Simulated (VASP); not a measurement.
# Gap, carriers and strain in NiS2, part 4 of 9

Aim: the gap of NiS2, the masses at its band edges and their response to strain. The start is a computed cell from the Materials Project.

VASP 6.6.1, plane waves and PAW; the level of theory is named at each step.

Still holding for the runs below: This run has no spin polarisation, although Ni can carry a moment.

So far, least gap on mesh and path (eV): step 3 (bands on a dense mesh, PBEsol) 0.178; step 4 (bands with spin-orbit coupling, PBEsol, spin-orbit coupling) 0.241; step 6 (bands on the mesh of the strain series, PBEsol) 0.238.

## Step 7: Strained cell, atoms relaxed, strain hydrostatic -0.5 %

Level of this step: PBEsol, no spin polarisation; plane waves and PAW (Ni, S) (VASP).

Strain can move atoms inside the cell where symmetry leaves them free, so a relaxation comes before the gap is read.

INCAR

```
SYSTEM = NiS2
PREC = Accurate
ENCUT = 400
EDIFF = 1E-06
NELM = 100
ISMEAR = 0
SIGMA = 0.02
LREAL = .FALSE.
ALGO = Normal
GGA = PS
NBANDS = 17
LORBIT = 11
LWAVE = .FALSE.
LCHARG = .FALSE.
KPAR = 4
IBRION = 2
NSW = 30
ISIF = 2
EDIFFG = -0.003
```

POSCAR

```
NiS2
1.0
    1.6484521200      0.9517342757      6.1150909000
   -1.6484521200      0.9517342757      6.1150909000
    0.0000000000     -1.9034685504      6.1150909000
Ni S
1 2
Direct
    0.0000000000      0.0000000000      0.0000000000
    0.6043289796      0.6043289796      0.6043289796
    0.3956710204      0.3956710204      0.3956710204
```

KPOINTS

```
Automatic mesh
0
Gamma
10 10 10
0 0 0
```

Potentials, in the order of the species: Ni and S (PBE family, release 64).

Launch:

```
$ mpirun -np 4 vasp_std
```

What it wrote:

```text
[... set-up lines as in an earlier step ...]
 entering main loop
       N       E                     dE             d eps       ncg     rms          rms(c)
DAV:   1     0.118198092233E+03    0.11820E+03   -0.84920E+03  3952   0.103E+03
DAV:   2    -0.798146746053E+01   -0.12618E+03   -0.12038E+03  4363   0.236E+02
DAV:   3    -0.187101032767E+02   -0.10729E+02   -0.10579E+02  5111   0.772E+01
DAV:   4    -0.189227335804E+02   -0.21263E+00   -0.21229E+00  5178   0.117E+01
DAV:   5    -0.189285977450E+02   -0.58642E-02   -0.58626E-02  5649   0.185E+00    0.207E+01
DAV:   6    -0.271875764455E+02   -0.82590E+01   -0.62696E+01  4148   0.186E+02    0.372E+01
DAV:   7    -0.165810959510E+02    0.10606E+02   -0.15285E+01  4960   0.978E+01    0.103E+01
DAV:   8    -0.157889309356E+02    0.79217E+00   -0.65141E+00  5816   0.543E+01    0.472E+00
DAV:   9    -0.157277811245E+02    0.61150E-01   -0.13801E+00  5234   0.195E+01    0.148E+00
DAV:  10    -0.157235660750E+02    0.42150E-02   -0.68485E-02  4629   0.253E+00    0.917E-01
DAV:  11    -0.157197626793E+02    0.38034E-02   -0.66408E-03  5793   0.137E+00    0.419E-01
DAV:  12    -0.157195520520E+02    0.21063E-03   -0.82317E-04  5241   0.221E-01    0.249E-01
DAV:  13    -0.157193092032E+02    0.24285E-03   -0.56186E-04  4698   0.544E-01    0.799E-02
DAV:  14    -0.157193117651E+02   -0.25619E-05   -0.14831E-04  5273   0.137E-01    0.117E-02
DAV:  15    -0.157193139912E+02   -0.22261E-05   -0.10907E-05  5239   0.285E-02    0.511E-03
DAV:  16    -0.157193142154E+02   -0.22418E-06   -0.74705E-07  3654   0.679E-03
   1 F= -.15719314E+02 E0= -.15719314E+02  d E =-.157193E+02
 curvature:   0.00 expect dE= 0.000E+00 dE for cont linesearch  0.000E+00
 trial: gam= 0.00000 g(F)=  0.277E-02 g(S)=  0.000E+00 ort = 0.000E+00 (trialstep = 0.100E+01)
 search vector abs. value=  0.277E-02
 bond charge predicted
       N       E                     dE             d eps       ncg     rms          rms(c)
DAV:   1    -0.157204129802E+02   -0.10990E-02   -0.12414E-01  3950   0.201E+00    0.242E-01
DAV:   2    -0.157213070783E+02   -0.89410E-03   -0.10060E-02  5523   0.946E-01    0.112E-01
DAV:   3    -0.157213494007E+02   -0.42322E-04   -0.11888E-03  4878   0.810E-01    0.115E-01
DAV:   4    -0.157212262539E+02    0.12315E-03   -0.37639E-04  5044   0.472E-01    0.407E-02
DAV:   5    -0.157212243189E+02    0.19350E-05   -0.48758E-05  5365   0.647E-02    0.967E-03
DAV:   6    -0.157212238082E+02    0.51075E-06   -0.79103E-06  4351   0.231E-02
   2 F= -.15721224E+02 E0= -.15721224E+02  d E =-.190959E-02
 trial-energy change:   -0.001910  1 .order   -0.001914   -0.002773   -0.001055
 step:   1.6142(harm=  1.6142)  dis= 0.01320  next Energy=   -15.721552 (dE=-0.224E-02)
 bond charge predicted
       N       E                     dE             d eps       ncg     rms          rms(c)
DAV:   1    -0.157212559301E+02   -0.31611E-04   -0.46653E-02  3955   0.123E+00    0.152E-01
DAV:   2    -0.157215882074E+02   -0.33228E-03   -0.37706E-03  5495   0.567E-01    0.661E-02
DAV:   3    -0.157216080838E+02   -0.19876E-04   -0.42384E-04  4835   0.484E-01    0.713E-02
DAV:   4    -0.157215611251E+02    0.46959E-04   -0.14454E-04  5039   0.294E-01    0.248E-02
DAV:   5    -0.157215601119E+02    0.10132E-05   -0.17822E-05  5348   0.405E-02    0.579E-03
DAV:   6    -0.157215598922E+02    0.21977E-06   -0.27781E-06  3932   0.141E-02
   3 F= -.15721560E+02 E0= -.15721560E+02  d E =-.224568E-02
 curvature:  -0.81 expect dE=-0.266E-06 dE for cont linesearch -0.266E-06
 trial: gam=-0.01078 g(F)=  0.329E-06 g(S)=  0.000E+00 ort = 0.302E-04 (trialstep = 0.112E+01)
 search vector abs. value=  0.139E-09
 reached required accuracy - stopping structural energy minimisation
```

It took 48 s on 4 MPI ranks of Intel Xeon 6975P-C (Granite Rapids), shared host; peak memory 1.2 GiB; 3.2 min of CPU time.

OUTCAR, selected parts (step 7):

```text
   ENCUT  =  400.0 eV  29.40 Ry    5.42 a.u.  10.44 10.44 10.44*2*pi/ulx,y,z

   NELECT =      22.0000    total number of electrons

 E-fermi :   4.4481

 k-point     1 :       0.0000    0.0000    0.0000
  band No.  band energies     occupation
    ...
      7       1.5388      2.00000
      8       2.5846      2.00000
      9       3.9891      2.00000
     10       4.1676      2.00000
     11       4.1676      2.00000
     12       6.1186      0.00000
     13       6.1186      0.00000
     14      10.4214      0.00000
     15      10.4943      0.00000
     16      12.6441      0.00000
    ...

  Total        0.1504996      0.1504996     -0.1018164      0.0000000     -0.0000000      0.0000000
  in kB        4.1888962      4.1888962     -2.8338833      0.0000000     -0.0000000      0.0000000
  external PRESSURE =       1.8479697 kB  Pullay stress =       0.0000000 kB

 POSITION                                       TOTAL-FORCE (eV/Angst)
 -----------------------------------------------------------------------------------
      0.00000      0.00000      0.00000         0.000000      0.000000     -0.000000
      0.00000      0.00000     11.07338         0.000000     -0.000000     -0.001848
      0.00000      0.00000      7.27189         0.000000      0.000000      0.001848
 -----------------------------------------------------------------------------------
    total drift:                               -0.000000      0.000000     -0.000000

  FREE ENERGIE OF THE ION-ELECTRON SYSTEM (eV)
  ---------------------------------------------------
  free  energy   TOTEN  =       -15.7215598922 eV

  energy  without entropy=      -15.7215598922  energy(sigma->0) =      -15.72155989

[... 4 parts as in an earlier step ...]

[... 13 further parts left out ...]
```

CONTCAR:

```
NiS2
   1.00000000000000
     1.6484521200000000    0.9517342757000000    6.1150909000000002
    -1.6484521200000000    0.9517342757000000    6.1150909000000002
     0.0000000000000000   -1.9034685504000000    6.1150909000000002
  Ni              S
     1     2
Direct
     0.0000000000000000    0.0000000000000000    0.0000000000000000
     0.6036093950293547    0.6036093950293547    0.6036093950293547
     0.3963906049706452    0.3963906049706452    0.3963906049706452
```

Step by step:

```tsv
step	energy less that of the first step (eV)	largest force (eV/Å)
1	0.0000	0.1695
2	-0.0019	0.0645
3	-0.0022	0.0018
```

The atoms that moved most (Å):

```tsv
atom	dx	dy	dz	length
S2	0.000	0.000	-0.013	0.013
S3	0.000	0.000	0.013	0.013
```

The relaxed structure:

```xyz
3
Lattice="1.6485 0.9517 6.1151 -1.6485 0.9517 6.1151 0.0000 -1.9035 6.1151" Properties=species:S:1:pos:R:3 pbc="T T T"
Ni    0.0000    0.0000    0.0000
S     0.0000    0.0000   11.0734
S     0.0000    0.0000    7.2719
```

This step gave:

```
SCF cycles                     : 28
bands                          : 17
Fermi energy                   : 4.448 eV
pressure                       : 0.1848 GPa
conduction bottom at k         : 0.4, 0.4, 0.2
gap on the k-mesh              : 0.2720 eV
least direct gap on the k-mesh : 0.5203 eV
```

The relaxation ends 0.7 meV an atom lower, with a largest force of 0.0018 eV/Å.

## Step 8: Bands of the strained cell, strain hydrostatic -0.5 %

The gap is read at the strained, relaxed geometry.

INCAR, as its differences from that of step 7:

```diff
@@ -10,3 +10,3 @@
 GGA = PS
-NBANDS = 17
+NBANDS = 24
 LORBIT = 11
@@ -15,5 +15,2 @@
 KPAR = 4
-IBRION = 2
-NSW = 30
 ISIF = 2
-EDIFFG = -0.003
```

POSCAR

```
NiS2
1.0
    1.6484521200      0.9517342757      6.1150909000
   -1.6484521200      0.9517342757      6.1150909000
    0.0000000000     -1.9034685504      6.1150909000
Ni S
1 2
Direct
    0.0000000000      0.0000000000      0.0000000000
    0.6036093950      0.6036093950      0.6036093950
    0.3963906050      0.3963906050      0.3963906050
```

KPOINTS is that of step 7.

KPOINTS_OPT

```
Line mode
16
Line-mode
Reciprocal
  0.00000000   0.00000000   0.00000000 GAMMA
  0.50000000   0.00000000   0.00000000 L

  0.50000000   0.00000000   0.00000000 L
  0.50000000   0.18281525  -0.18281525 B1

  0.81718475   0.50000000   0.18281525 B
  0.50000000   0.50000000   0.50000000 Z

  0.50000000   0.50000000   0.50000000 Z
  0.00000000   0.00000000   0.00000000 GAMMA

  0.00000000   0.00000000   0.00000000 GAMMA
  0.34140762   0.00000000  -0.34140762 X

  0.65859238   0.34140762   0.00000000 Q
  0.50000000   0.50000000   0.00000000 F

  0.50000000   0.50000000   0.00000000 F
  0.65859238   0.65859238   0.18281525 P1

  0.65859238   0.65859238   0.18281525 P1
  0.50000000   0.50000000   0.50000000 Z

  0.50000000   0.00000000   0.00000000 L
  0.81718475   0.34140762   0.34140762 P
```

Launch:

```
$ mpirun -np 4 vasp_std
```

What it wrote:

```text
[... set-up lines as in an earlier step ...]
 entering main loop
       N       E                     dE             d eps       ncg     rms          rms(c)
DAV:   1     0.118708333385E+03    0.11871E+03   -0.79661E+03  5600   0.733E+02
DAV:   2    -0.795605211812E+01   -0.12666E+03   -0.11625E+03  6344   0.193E+02
DAV:   3    -0.187341214817E+02   -0.10778E+02   -0.10615E+02  7120   0.613E+01
DAV:   4    -0.189399176053E+02   -0.20580E+00   -0.20564E+00  6600   0.889E+00
DAV:   5    -0.189454334527E+02   -0.55158E-02   -0.55155E-02  7560   0.145E+00    0.206E+01
DAV:   6    -0.275587357823E+02   -0.86133E+01   -0.41995E+01  6656   0.131E+02    0.376E+01
DAV:   7    -0.166647364486E+02    0.10894E+02   -0.11377E+01  7112   0.688E+01    0.101E+01
DAV:   8    -0.158170386095E+02    0.84770E+00   -0.43931E+00  7584   0.382E+01    0.481E+00
DAV:   9    -0.157414922684E+02    0.75546E-01   -0.10170E+00  7488   0.150E+01    0.166E+00
DAV:  10    -0.157264454443E+02    0.15047E-01   -0.86580E-02  8208   0.295E+00    0.801E-01
DAV:  11    -0.157220845988E+02    0.43608E-02   -0.66004E-03  8504   0.122E+00    0.375E-01
DAV:  12    -0.157217224137E+02    0.36219E-03   -0.14463E-03  8328   0.286E-01    0.188E-01
DAV:  13    -0.157215479155E+02    0.17450E-03   -0.38108E-04  6952   0.363E-01    0.537E-02
DAV:  14    -0.157215581320E+02   -0.10217E-04   -0.79422E-05  6776   0.545E-02    0.122E-02
DAV:  15    -0.157215595235E+02   -0.13914E-05   -0.35537E-06  7136   0.108E-02    0.578E-03
DAV:  16    -0.157215597700E+02   -0.24656E-06   -0.29957E-07  5504   0.307E-03
   1 F= -.15721560E+02 E0= -.15721560E+02  d E =-.759607E-21
 Start KPOINTS_OPT (optional k-point list driver)
k-point batch [1-116\144]
       N       E                     dE             ncg
DAV:   1     0.141377424227E+05   -0.45636E+05     5576
DAV:   2    -0.586645615338E+03   -0.14724E+05     6456
DAV:   3    -0.180230629300E+04   -0.12157E+04     7008
DAV:   4    -0.182537232956E+04   -0.23066E+02     6720
DAV:   5    -0.182602612399E+04   -0.65379E+00     7456
DAV:   6    -0.182605657281E+04   -0.30449E-01     7640
DAV:   7    -0.182605712474E+04   -0.55193E-03     7768
DAV:   8    -0.182605713067E+04   -0.59370E-05     5056
DAV:   9    -0.182605713102E+04   -0.34125E-06     5200
k-point batch [117-144\144]
       N       E                     dE             ncg
DAV:   1     0.481438965896E+05   -0.11895E+05     1344
DAV:   2     0.445657902385E+05   -0.35781E+04     1488
DAV:   3     0.442728146322E+05   -0.29298E+03     1744
DAV:   4     0.442673144252E+05   -0.55002E+01     1656
DAV:   5     0.442671625269E+05   -0.15190E+00     1752
DAV:   6     0.442671539472E+05   -0.85797E-02     1896
DAV:   7     0.442671537731E+05   -0.17416E-03     1856
DAV:   8     0.442671537706E+05   -0.25106E-05     1240
DAV:   9     0.442671537705E+05   -0.72105E-07     1256
```

The job ended after 58 s (4 MPI ranks; peak memory 1.4 GiB; 3.8 min of CPU time).

Parts of OUTCAR (step 8):

```text
   NELECT =      22.0000    total number of electrons

 E-fermi :   4.4920

 k-point     1 :       0.0000    0.0000    0.0000
  band No.  band energies     occupation
    ...
      7       1.5392      2.00000
      8       2.5848      2.00000
      9       3.9890      2.00000
     10       4.1676      2.00000
     11       4.1676      2.00000
     12       6.1188      0.00000
     13       6.1188      0.00000
     14      10.4214      0.00000
     15      10.4943      0.00000
     16      12.6441      0.00000
    ...

  Total        0.1354397      0.1354397     -0.1188409      0.0000000     -0.0000000      0.0000000
  in kB        3.7697309      3.7697309     -3.3077325      0.0000000     -0.0000000      0.0000000
  external PRESSURE =       1.4105764 kB  Pullay stress =       0.0000000 kB

 POSITION                                       TOTAL-FORCE (eV/Angst)
 -----------------------------------------------------------------------------------
      0.00000      0.00000      0.00000         0.000000      0.000000      0.000000
      0.00000      0.00000     11.07338         0.000000     -0.000000     -0.002525
      0.00000      0.00000      7.27189         0.000000      0.000000      0.002525
 -----------------------------------------------------------------------------------
    total drift:                                0.000000      0.000000     -0.000000

  FREE ENERGIE OF THE ION-ELECTRON SYSTEM (eV)
  ---------------------------------------------------
  free  energy   TOTEN  =       -15.7215597700 eV

  energy  without entropy=      -15.7215597700  energy(sigma->0) =      -15.72155977

[... 9 parts as in an earlier step ...]

[... 8 further parts left out ...]
```

Numbers from this step:

```
SCF cycles                        : 16
bands                             : 24
Fermi energy                      : 4.492 eV
pressure                          : 0.1411 GPa
least gap on mesh and path        : 0.2198 eV
least direct gap on mesh and path : 0.5205 eV
conduction bottom at k            : 0.2504, 0, -0.2504
```

Electronic bands along the path, in eV, zero at the valence-band top; v1 is the highest filled band, c1 the lowest empty one:

```tsv
point	v4	v3	v2	v1	c1	c2	c3	c4
Γ	-1.76	-0.36	-0.18	-0.18	1.77	1.77	6.08	6.15
0.47 of the way	-2.26	-1.41	-0.89	-0.48	0.67	1.53	6.00	7.22
L	-2.42	-2.41	-2.35	-2.06	1.33	1.50	4.80	6.47
0.53 of the way	-2.84	-2.47	-1.94	-1.57	0.53	1.13	5.94	8.35
B1	-3.24	-2.54	-1.69	-1.66	0.62	0.65	6.76	7.60
jump to B	-3.24	-2.54	-1.69	-1.66	0.62	0.65	6.76	7.60
0.47 of the way	-2.28	-1.63	-1.40	-0.85	0.71	0.82	6.43	7.40
Z	-1.60	-1.39	-0.14	-0.14	1.72	1.72	5.60	7.81
0.47 of the way	-1.72	-0.87	-0.15	-0.15	1.75	1.75	5.72	6.98
Γ	-1.76	-0.36	-0.18	-0.18	1.77	1.77	6.08	6.15
0.53 of the way	-2.34	-1.72	-1.71	-0.50	0.46	1.22	6.77	8.43
X	-3.26	-2.54	-1.72	-1.63	0.56	0.70	6.64	8.18
jump to Q	-3.26	-2.54	-1.72	-1.63	0.56	0.70	6.64	8.18
0.53 of the way	-2.63	-2.44	-1.75	-1.73	0.93	0.94	6.45	7.33
F	-2.46	-2.42	-2.13	-1.93	0.98	1.58	5.32	6.96
0.47 of the way	-2.46	-2.40	-2.13	-1.95	1.00	1.58	5.27	6.88
P1	-2.47	-2.36	-2.13	-1.99	1.07	1.56	5.13	6.73
0.47 of the way	-2.23	-1.37	-1.01	-0.99	0.29	1.53	6.05	6.57
Z	-1.60	-1.39	-0.14	-0.14	1.72	1.72	5.60	7.81
jump to L	-2.42	-2.41	-2.35	-2.06	1.33	1.50	4.80	6.47
0.47 of the way	-2.45	-2.40	-2.23	-2.07	1.27	1.51	4.86	6.59
P	-2.47	-2.36	-2.13	-1.99	1.07	1.56	5.13	6.73
```

Of the projections kept (Ni, S), the largest for each band there; the rest of the weight can lie on other orbitals:

```tsv
point	v4	v3	v2	v1	c1	c2	c3	c4
Γ	Ni 0.90	S 0.98	S 0.89	S 0.89	S 0.56	S 0.56	Ni 0.57	S 0.77
L	Ni 1.00	Ni 0.96	S 0.88	Ni 0.91	Ni 0.50	S 0.56	Ni 0.84	Ni 0.52
B1	S 0.67	Ni 0.99	Ni 0.85	Ni 0.82	Ni 0.53	S 0.52	Ni 0.81	Ni 0.59
B	S 0.67	Ni 0.99	Ni 0.85	Ni 0.82	Ni 0.53	S 0.52	Ni 0.81	Ni 0.59
Z	S 0.97	Ni 0.81	S 0.89	S 0.89	S 0.55	S 0.55	Ni 0.62	S 0.92
Γ	Ni 0.90	S 0.98	S 0.89	S 0.89	S 0.56	S 0.56	Ni 0.57	S 0.77
```

Between step 6 and this run (strain hydrostatic -0.5 %) the value for the least gap on mesh and path moves from 0.238 eV to 0.220 eV.

## Step 9: Strained cell, atoms relaxed, strain hydrostatic 0.5 %

INCAR, as its differences from that of step 8:

```diff
@@ -10,3 +10,3 @@
 GGA = PS
-NBANDS = 24
+NBANDS = 17
 LORBIT = 11
@@ -15,2 +15,5 @@
 KPAR = 4
+IBRION = 2
+NSW = 30
 ISIF = 2
+EDIFFG = -0.003
```

POSCAR

```
NiS2
1.0
    1.6650194780      0.9612994443      6.1765491000
   -1.6650194780      0.9612994443      6.1765491000
    0.0000000000     -1.9225988876      6.1765491000
Ni S
1 2
Direct
    0.0000000000      0.0000000000      0.0000000000
    0.6043289796      0.6043289796      0.6043289796
    0.3956710204      0.3956710204      0.3956710204
```

KPOINTS is that of step 8.

Launch:

```
$ mpirun -np 4 vasp_std
```

What it wrote:

```text
[... set-up lines as in an earlier step ...]
 entering main loop
       N       E                     dE             d eps       ncg     rms          rms(c)
DAV:   1     0.116983840159E+03    0.11698E+03   -0.85020E+03  3976   0.103E+03
DAV:   2    -0.799915977467E+01   -0.12498E+03   -0.11899E+03  4396   0.235E+02
DAV:   3    -0.187416147710E+02   -0.10742E+02   -0.10575E+02  5048   0.767E+01
DAV:   4    -0.189628795345E+02   -0.22126E+00   -0.22092E+00  5315   0.119E+01
[...]
DAV:  13    -0.157151692521E+02    0.28805E-03   -0.88446E-04  4407   0.677E-01    0.555E-02
DAV:  14    -0.157151833586E+02   -0.14106E-04   -0.16954E-04  5287   0.113E-01    0.224E-02
DAV:  15    -0.157151829752E+02    0.38336E-06   -0.75328E-06  5188   0.339E-02
   1 F= -.15715183E+02 E0= -.15715183E+02  d E =-.157152E+02
[...]
2 F= -.15717086E+02 E0= -.15717086E+02  d E =-.190289E-02
[...]
3 F= -.15717493E+02 E0= -.15717493E+02  d E =-.231048E-02
[...]
4 F= -.15717498E+02 E0= -.15717498E+02  d E =-.231487E-02
[...]
reached required accuracy - stopping structural energy minimisation
```

The job ended after 51 s (4 MPI ranks; peak memory 1.2 GiB).

OUTCAR, selected parts (step 9):

```text
  Total       -0.4768349     -0.4768349     -0.0758130      0.0000000     -0.0000000     -0.0000000
  in kB      -12.8796309    -12.8796309     -2.0477597      0.0000000     -0.0000000     -0.0000000
  external PRESSURE =      -9.2690072 kB  Pullay stress =       0.0000000 kB

 POSITION                                       TOTAL-FORCE (eV/Angst)
 -----------------------------------------------------------------------------------
      0.00000      1.92260     12.35310         0.000000      0.000000      0.000000
      0.00000      0.00000     11.21175        -0.000000      0.000000      0.000834
      0.00000      0.00000      7.31789        -0.000000     -0.000000     -0.000834
 -----------------------------------------------------------------------------------
    total drift:                               -0.000000      0.000000     -0.000000

  FREE ENERGIE OF THE ION-ELECTRON SYSTEM (eV)
  ---------------------------------------------------
  free  energy   TOTEN  =       -15.7174978489 eV

  energy  without entropy=      -15.7174978489  energy(sigma->0) =      -15.71749785

[... 2 parts as in an earlier step ...]

[... 2 further parts left out ...]
[key lines of the parts left out:]
E-fermi :   4.2106
```

Step by step:

```tsv
step	energy less that of the first step (eV)	largest force (eV/Å)
1	0.0000	0.1661
2	-0.0019	0.0695
3	-0.0023	0.0058
4	-0.0023	0.0008
```

The atoms that moved most (Å):

```tsv
atom	dx	dy	dz	length
S2	0.000	0.000	0.014	0.014
S3	0.000	0.000	-0.014	0.014
```

Final coordinates:

```cif
data_structure
_symmetry_space_group_name_H-M 'P 1'
_symmetry_Int_Tables_number 1
_cell_length_a 6.4689
_cell_length_b 6.4689
_cell_length_c 6.4689
_cell_angle_alpha 29.830
_cell_angle_beta 29.830
_cell_angle_gamma 29.830
_cell_volume 59.32
loop_
_atom_site_label
_atom_site_type_symbol
_atom_site_fract_x
_atom_site_fract_y
_atom_site_fract_z
_atom_site_occupancy
Ni1 Ni 0.00000 0.00000 0.00000 1
S2 S 0.60507 0.60507 0.60507 1
S3 S 0.39493 0.39493 0.39493 1
```

The relaxation ends 0.8 meV an atom lower, with a largest force of 8.3e-4 eV/Å.

(Continued in part 5 of 9.)

[Lines on the potential files, build, host, timing and source positions are cut from VASP's logs without a mark.]

[Logs are printed without paths, hosts, clocks, repeated set-up lines and the standing remarks that a program may print on its own settings, such as how far it seeks lower states.]

[Hosts, paths, dates, database ids (printed as entryN), source tags and the programs' standing remarks are cut or masked in the printed files.]

[In band tables of VASP the shares of atoms and orbitals are scaled to a sum of 1 inside the atoms' spheres.]
